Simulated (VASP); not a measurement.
# LuBi (P1) in VASP: a series of runs, part 2 of 2

VASP 6.6.1.

## 4. Single point, r2SCAN

This run uses another cell than the first one, of 30.10 Å³/atom.

The input, POSCAR:

```
LuBi
1.0
   -0.1722000000      3.1823000000      3.0873100000
    3.0083000000     -0.0838600000      2.9989700000
    2.9937300000      3.0794000000     -0.0692900000
Lu Bi
1 1
Direct
    0.4866330177      0.5002933204      0.5133642999
    0.9655700000      0.9856500000      0.0032700000
```

The input, INCAR.step1:

```
SYSTEM = LuBi
ALGO     = Normal         ! electronic algorithm
EDIFF    = 1E-4           ! SCF threshold, eV
ENCUT    = 520            ! plane-wave cutoff, eV
GGA      = PE             ! functional
ISMEAR   = 0              ! smearing method
LASPH    = .True.         ! aspherical terms in the spheres
LCHARG   = .False.        ! write CHGCAR
LREAL    = .False.        ! projectors in reciprocal space
LWAVE    = .True.         ! write WAVECAR
NBANDS   = 27             ! bands
NELM     = 100            ! most SCF steps
PREC     = Accurate       ! precision mode
SIGMA    = 0.1            ! smearing width, eV
```

The input, INCAR.step2:

```
SYSTEM = LuBi
ALGO     = Normal         ! electronic algorithm
EDIFF    = 1E-6           ! SCF threshold, eV
ENCUT    = 520            ! plane-wave cutoff, eV
ISIF     = 2              ! what is computed and relaxed
ISMEAR   = 0              ! smearing method
ISTART   = 1            
LASPH    = .True.         ! aspherical terms in the spheres
LCHARG   = .False.        ! write CHGCAR
LMIXTAU  = .True.       
LREAL    = .False.        ! projectors in reciprocal space
LWAVE    = .False.        ! write WAVECAR
METAGGA  = R2SCAN         ! meta-GGA
NBANDS   = 27             ! bands
NELM     = 100            ! most SCF steps
PREC     = Accurate       ! precision mode
SIGMA    = 0.1            ! smearing width, eV
```

The input, KPOINTS:

```
k-points
0
Gamma
  5 6 6
  0 0 0
```

Potentials or basis: VASP PAW PBE potentials, release 64 (Lu, Bi_d).

The run is started by

```
$ cat potpaw_PBE.64/Lu/POTCAR potpaw_PBE.64/Bi_d/POTCAR > POTCAR
$ cp INCAR.step1 INCAR
$ mpirun -np 1 vasp_std > vasp.out
$ cp INCAR.step2 INCAR
$ mpirun -np 1 vasp_std > vasp.out
```

OUTCAR:

```text
SYSTEM = LuBi
   EDIFF = 1E-6
   ENCUT = 520
   ISIF = 2
   ISMEAR = 0
   ISTART = 1
   LASPH = .True.
   LREAL = .False.
   METAGGA = R2SCAN
   NELM = 100
   PREC = Accurate

 ion  position               nearest neighbor table
   1  0.487  0.500  0.513-   2 2.97   2 3.03   2 3.08   2 3.16   2 3.19   2 3.27
   2  0.966  0.986  0.003-   1 2.97   1 3.03   1 3.08   1 3.16   1 3.19   1 3.27

  LATTYP: Found a triclinic cell.
 ALAT       =     7.6154872751
 B/A-ratio  =     0.5578913110
 C/A-ratio  =     0.5872103235
 COS(alpha) =     0.0034815781
 COS(beta)  =     0.3156695706
 COS(gamma) =     0.8538823548

  Lattice vectors:

 A1 = (  -6.1888000000,   3.3500200000,  -2.9106300000)
 A2 = (  -3.0083000000,   0.0838600000,  -2.9989700000)
 A3 = (  -3.1659300000,   0.1029000000,   3.1566000000)

Analysis of symmetry for initial positions (statically):
=====================================================================
 Subroutine PRICEL returns:
 Original cell was already a primitive cell.

 Routine SETGRP: Setting up the symmetry group for a
 triclinic supercell.

 Subroutine GETGRP returns: Found  1 space group operations
 (whereof  1 operations were pure point group operations)
 out of a pool of  2 trial point group operations.

The static configuration has the point symmetry C_1 .

Analysis of symmetry for dynamics (positions and initial velocities):
=====================================================================
 Subroutine PRICEL returns:
 Original cell was already a primitive cell.

 Routine SETGRP: Setting up the symmetry group for a
 triclinic supercell.

 Subroutine GETGRP returns: Found  1 space group operations
 (whereof  1 operations were pure point group operations)
 out of a pool of  2 trial point group operations.

The dynamic configuration has the point symmetry C_1 .

 Subroutine INISYM returns: Found  1 space group operations
 (whereof  1 operations are pure point group operations),
 and found     1 'primitive' translations

----------------------------------------------------------------------------------------

                                     Primitive cell

  volume of cell :      60.1988

  direct lattice vectors                    reciprocal lattice vectors
    -0.172200000  3.182300000  3.087310000    -0.153312286  0.152603535  0.158056494
     3.008300000 -0.083860000  2.998970000     0.161590630 -0.153335929  0.167066746
     2.993730000  3.079400000 -0.069290000     0.162835838  0.162859979 -0.158788389

  length of vectors
     4.437135243  4.248614180  4.295337563     0.267907356  0.278450599  0.279736725

  position of ions in fractional coordinates (direct lattice)
     0.486633018  0.500293320  0.513364300
     0.965570000  0.985650000  0.003270000

  ion indices of the primitive-cell ions
   primitive index   ion index
                 1           1
                 2           2

----------------------------------------------------------------------------------------

 KPOINTS: k-points

Automatic generation of k-mesh.
 Grid dimensions read from file:
 generate k-points for:    5    6    6

 Generating k-lattice:

  Cartesian coordinates                     Fractional coordinates (reciprocal lattice)
    -0.030662457  0.030520707  0.031611299     0.200000000  0.000000000  0.000000000
     0.026931772 -0.025555988  0.027844458    -0.000000000  0.166666667 -0.000000000
     0.027139306  0.027143330 -0.026464731     0.000000000  0.000000000  0.166666667

  Length of vectors
     0.053581471  0.046408433  0.046622787

  Shift w.r.t. Gamma in fractional coordinates (k-lattice)
     0.000000000  0.000000000  0.000000000

 Subroutine IBZKPT returns following result:
 ===========================================

 Found     92 irreducible k-points:

 Following reciprocal coordinates:
            Coordinates               Weight
  0.000000  0.000000  0.000000      1.000000
  0.200000  0.000000 -0.000000      2.000000
  0.400000  0.000000 -0.000000      2.000000
  0.000000  0.166667  0.000000      2.000000
  0.200000  0.166667 -0.000000      2.000000
  0.400000  0.166667 -0.000000      2.000000
[... 16 lines left out ...]
  0.200000  0.166667  0.166667      2.000000
  0.400000  0.166667  0.166667      2.000000
 [... further k-points ...]
   k-points           NKPTS =     92   k-points in BZ     NKDIM =     92   number of bands    NBANDS=     27
   number of dos      NEDOS =    301   number of ions     NIONS =      2
   total plane-waves  NPLWV =  36864
   dimension x,y,z NGX =    36 NGY =   32 NGZ =   32
   dimension x,y,z NGXF=    72 NGYF=   64 NGZF=   64
   ions per type =               1   1
   NGX,Y,Z   is equivalent  to a cutoff of  13.49, 12.52, 12.39 a.u.
   NGXF,Y,Z  is equivalent  to a cutoff of  26.98, 25.04, 24.77 a.u.
 SYSTEM =  LuBi
   PREC   = accura    normal or accurate (medium, high low for compatibility)
   ISTART =      1    job   : 0-new  1-cont  2-samecut
   ICHARG =      0    charge: 1-file 2-atom 10-const
   ISPIN  =      1    spin polarized calculation?
   LNONCOLLINEAR =      F non collinear calculations
   LSORBIT =      F    spin-orbit coupling
   LASPH  =      T    aspherical Exc in radial PAW
   ENCUT  =  520.0 eV  38.22 Ry    6.18 a.u.   8.25  7.90  7.99*2*pi/ulx,y,z
   NELM   =    100;   NELMIN=  2; NELMDL=  0     # of ELM steps
   EDIFF  = 0.1E-05   stopping-criterion for ELM
   LREAL  =      F    real-space projection
   EDIFFG = 0.1E-04   stopping-criterion for IOM
   NSW    =      0    number of steps for IOM
   IBRION =     -1    ionic relax: 0-MD 1-quasi-New 2-CG
   NFREE  =      0    steps in history (QN), initial steepest desc. (CG)
   ISIF   =      2    stress and relaxation
   ISYM   =      2    0-nonsym 1-usesym 2-fastsym
   POTIM  = 0.5000    time-step for ionic-motion
   TEBEG  =    0.0;   TEEND  =   0.0 temperature during run
   PSTRESS=    0.0 pullay stress
   NELECT =      40.0000    total number of electrons
   NUPDOWN=      -1.0000    fix difference up-down
   EMIN   =  10.00;   EMAX   =-10.00  energy-range for DOS
   EFERMI =   0.00;   METHOD = LEGACY
   ISMEAR =     0;   SIGMA  =   0.10  broadening in eV -4-tet -1-fermi 0-gaus
   EFERMI_NEDOS =   21; number of points for ismear=-14 and -15
   IALGO  =     38    algorithm
   IMIX   =      4    mixing-type and parameters
     AMIX     =   0.40;   BMIX     =  1.00
     AMIX_MAG =   1.60;   BMIX_MAG =  1.00
  volume/ion in A,a.u.               =      30.10       203.12
  Fermi-wavevector in a.u.,A,eV,Ry     =   1.428561  2.699589 27.766595  2.040787
  Thomas-Fermi vector in A             =   2.548610
   LORBIT       =      0    0 simple, 1 ext, 2 COOP (PROOUT), +10 PAW based schemes
   METAGGA = R2SCAN    functional components
   LHFCALC =     F    Hartree Fock is set to
   AEXX    =    0.0000 exact exchange contribution
   IVDW    =     0    specifies the selected vdW correction
   LEPSILON=     F    determine dielectric tensor
   LRPA    =     F    only Hartree local field effects (RPA)
 non-spin polarized calculation
 Gauss-broadening in eV      SIGMA  =   0.10
  energy-cutoff  :      520.00
  volume of cell :       60.20
 maximum number of plane-waves:      1632
 NGX is ok and might be reduce to    36
   NGX = 17   NGY = 15   NGZ = 15

 number of electron      39.9999999 magnetization

 Free energy of the ion-electron system (eV)
  ---------------------------------------------------
  ext. energy  EPLUGINS =         0.00000000
  ---------------------------------------------------
  free energy    TOTEN  =       -98.32105176 eV

  energy without entropy =      -98.31941357  energy(sigma->0) =      -98.32023266

 E-fermi :   5.2927     XC(G=0): -11.0948

 val. band max:        5.2436462053   @ k =   0.0000   0.0000   0.0000
 cond. band min:       5.3298413111   @ k =  -0.0000   0.3333   0.3333
 fundamental gap:      0.0861951058
 Fermi energy:         5.2927143186

 k-point     1 :       0.0000    0.0000    0.0000
  band No.  band energies     occupation
      1     -53.7059      2.00000
      2     -23.7103      2.00000
      3     -23.6887      2.00000
      4     -23.6829      2.00000
      5     -17.6363      2.00000
      6     -17.6275      2.00000
[... 19 lines left out ...]
     26       7.9183      0.00000
     27      11.9775      0.00000
[... 661 lines left out ...]
 k-point    24 :       0.4000    0.1667    0.1667
  band No.  band energies     occupation
      1     -53.7053      2.00000
      2     -23.7324      2.00000
      3     -23.7062      2.00000
      4     -23.6985      2.00000
      5     -17.6219      2.00000
      6     -17.6029      2.00000
[... 19 lines left out ...]
     26      11.7153      0.00000
     27      12.9310      0.00000

 [... further k-points ...]

------------------------ aborting loop because EDIFF is reached ----------------------------------------

  FORCE on cell =-STRESS in cart. coord.  units (eV):
  Direction    XX          YY          ZZ          XY          YZ          ZX
  --------------------------------------------------------------------------------------
  -------------------------------------------------------------------------------------
  Total        0.2366586     -0.7481918      0.6671348      0.6005754     -0.1591574      0.4970848
  in kB        6.2986139    -19.9129512     17.7556376     15.9841730     -4.2359364     13.2297947
  external PRESSURE =       1.3804335 kB  Pullay stress =       0.0000000 kB

 VOLUME and BASIS-vectors are now :
 -----------------------------------------------------------------------------
  energy-cutoff  :      520.00
  volume of cell :       60.20
      direct lattice vectors                 reciprocal lattice vectors
    -0.172200000  3.182300000  3.087310000    -0.153312286  0.152603535  0.158056494
     3.008300000 -0.083860000  2.998970000     0.161590630 -0.153335929  0.167066746
     2.993730000  3.079400000 -0.069290000     0.162835838  0.162859979 -0.158788389

 POSITION                                       TOTAL-FORCE (eV/Angst)
 -----------------------------------------------------------------------------------
      2.95811      3.08751      2.96718        -0.276812     -0.287569     -0.539633
      2.80865      3.00015      5.93672         0.276812      0.287569      0.539633
 -----------------------------------------------------------------------------------
    total drift:                                0.004696      0.006775     -0.010660

  FREE ENERGIE OF THE ION-ELECTRON SYSTEM (eV)
  ---------------------------------------------------
  free  energy   TOTEN  =       -98.3210517597 eV

  energy  without entropy=      -98.3194135693  energy(sigma->0) =      -98.32023266
```

Wall time 3 min (1 thread of Intel Xeon 6975P-C (Granite Rapids), shared host); peak memory 0.31 GiB.

What came out:

- Free energy: -98.3211 eV
- Pressure: 0.1 GPa
- Largest force: 0.671 eV/Å
- Band gap on the k mesh: zero (bands 20 and 21 overlap by 0.75 eV)

Forces on the atoms (eV/Å):
```
Lu  -0.277 -0.288 -0.540
Bi   0.277  0.288  0.540
```

Stress tensor (GPa, compression positive):
```
 0.63  1.60  1.32
 1.60 -1.99 -0.42
 1.32 -0.42  1.78
```

Caveat: the PAW data sets were made with another functional, which shifts forces and pressure a little; spin-orbit coupling is left out, which moves the levels of the heavy elements.

## 5. Single point, r2SCAN

This run uses another cell than the first one, of 30.10 Å³/atom.

Edit POSCAR of step 4 so:

```diff
@@ -8,3 +8,3 @@
 Direct
-    0.4866330177      0.5002933204      0.5133642999
+    0.4851069823      0.5018266796      0.5117357001
     0.9655700000      0.9856500000      0.0032700000
```

The input, INCAR.step1:

```
PREC = Accurate
ENCUT = 520
ISMEAR = 0
SIGMA = 0.1
LREAL = F
LASPH = T
NELM = 80
NBANDS = 27
GGA = PE
ALGO = Normal
EDIFF = 1E-4
LWAVE = T
LCHARG = F
```

The input, INCAR.step2:

```
PREC = Accurate
ENCUT = 520
EDIFF = 1E-6
ISMEAR = 0
SIGMA = 0.1
LREAL = F
LASPH = T
NELM = 80
ALGO = Normal
ISIF = 2
LWAVE = F
LCHARG = F
METAGGA = R2SCAN
LMIXTAU = T
NBANDS = 27
ISTART = 1
```

The input, KPOINTS:

```
regular mesh
0
Gamma
  5 6 6
```

The run is started by

```
$ cat potpaw_PBE.64/Lu/POTCAR potpaw_PBE.64/Bi_d/POTCAR > POTCAR
$ cp INCAR.step1 INCAR
$ mpirun -np 1 vasp_std > vasp.out
$ cp INCAR.step2 INCAR
$ mpirun -np 1 vasp_std > vasp.out
```

It took 3.1 min on 1 thread of Intel Xeon 6975P-C (Granite Rapids), shared host; peak memory 0.31 GiB.

The run converged. Its results:

- Free energy: -98.3238 eV
- Pressure: 0.1 GPa
- Largest force: 0.669 eV/Å
- Band gap on the k mesh: zero (bands 20 and 21 overlap by 0.78 eV)

Forces in eV/Å, atoms in the order of the input:
```
Lu  -0.281 -0.256 -0.551
Bi   0.281  0.256  0.551
```

Stress tensor (GPa, compression positive):
```
 0.64  1.63  1.34
 1.63 -2.09 -0.38
 1.34 -0.38  1.78
```

Levels at points of the mesh, in eV from the Fermi level:
| k point | band 18 | band 19 | band 20 | band 21 | band 22 | band 23 |
| --- | --- | --- | --- | --- | --- | --- |
| (0.00, 0.00, 0.00) | -0.03 | 0.38 | 0.54 | 1.01 | 1.15 | 1.70 |
| (0.00, 0.50, 0.00) | -5.24 | -2.35 | -1.90 | 2.40 | 2.86 | 3.05 |
| (0.00, 0.00, 0.50) | -5.22 | -2.41 | -1.90 | 2.49 | 2.87 | 2.94 |
| (0.00, 0.50, 0.50) | -3.76 | -1.54 | -1.37 | -0.24 | 1.50 | 2.68 |

Caveat: the PAW data sets were made with another functional, which shifts forces and pressure a little; spin-orbit coupling is left out, which moves the levels of the heavy elements.

## 6. Overview

```csv
cell,gap on the mesh (eV),pressure (GPa),largest force (eV/Å)
"a = 4.430, b = 4.242, c = 4.288 Å, angles 62.1, 61.6, 63.3°, 2 atoms, atomic positions A",none,0.4,0.68
"a = 4.437, b = 4.249, c = 4.295 Å, angles 62.1, 61.6, 63.3°, 2 atoms, atomic positions A",none,0.1,0.67
"a = 4.437, b = 4.249, c = 4.295 Å, angles 62.1, 61.6, 63.3°, 2 atoms, atomic positions B",none,0.1,0.67
"a = 4.437, b = 4.249, c = 4.295 Å, angles 62.1, 61.6, 63.3°, 2 atoms, atomic positions C",none,0.1,0.67
```

Alike in all rows: task single point; level r2SCAN; potentials or basis VASP PAW PBE potentials, release 64 (Lu, Bi_d); no spin polarisation; k mesh 5 × 6 × 6; cutoff (eV) 520; smearing gaussian 0.1 eV.

Caveats: the PAW data sets were made with another functional, which shifts forces and pressure a little; spin-orbit coupling is left out, which moves the levels of the heavy elements.

Absolute energies hang on the potentials; compare differences alone.

The gap in the log of VASP goes by the Fermi energy; the results here count the filled bands.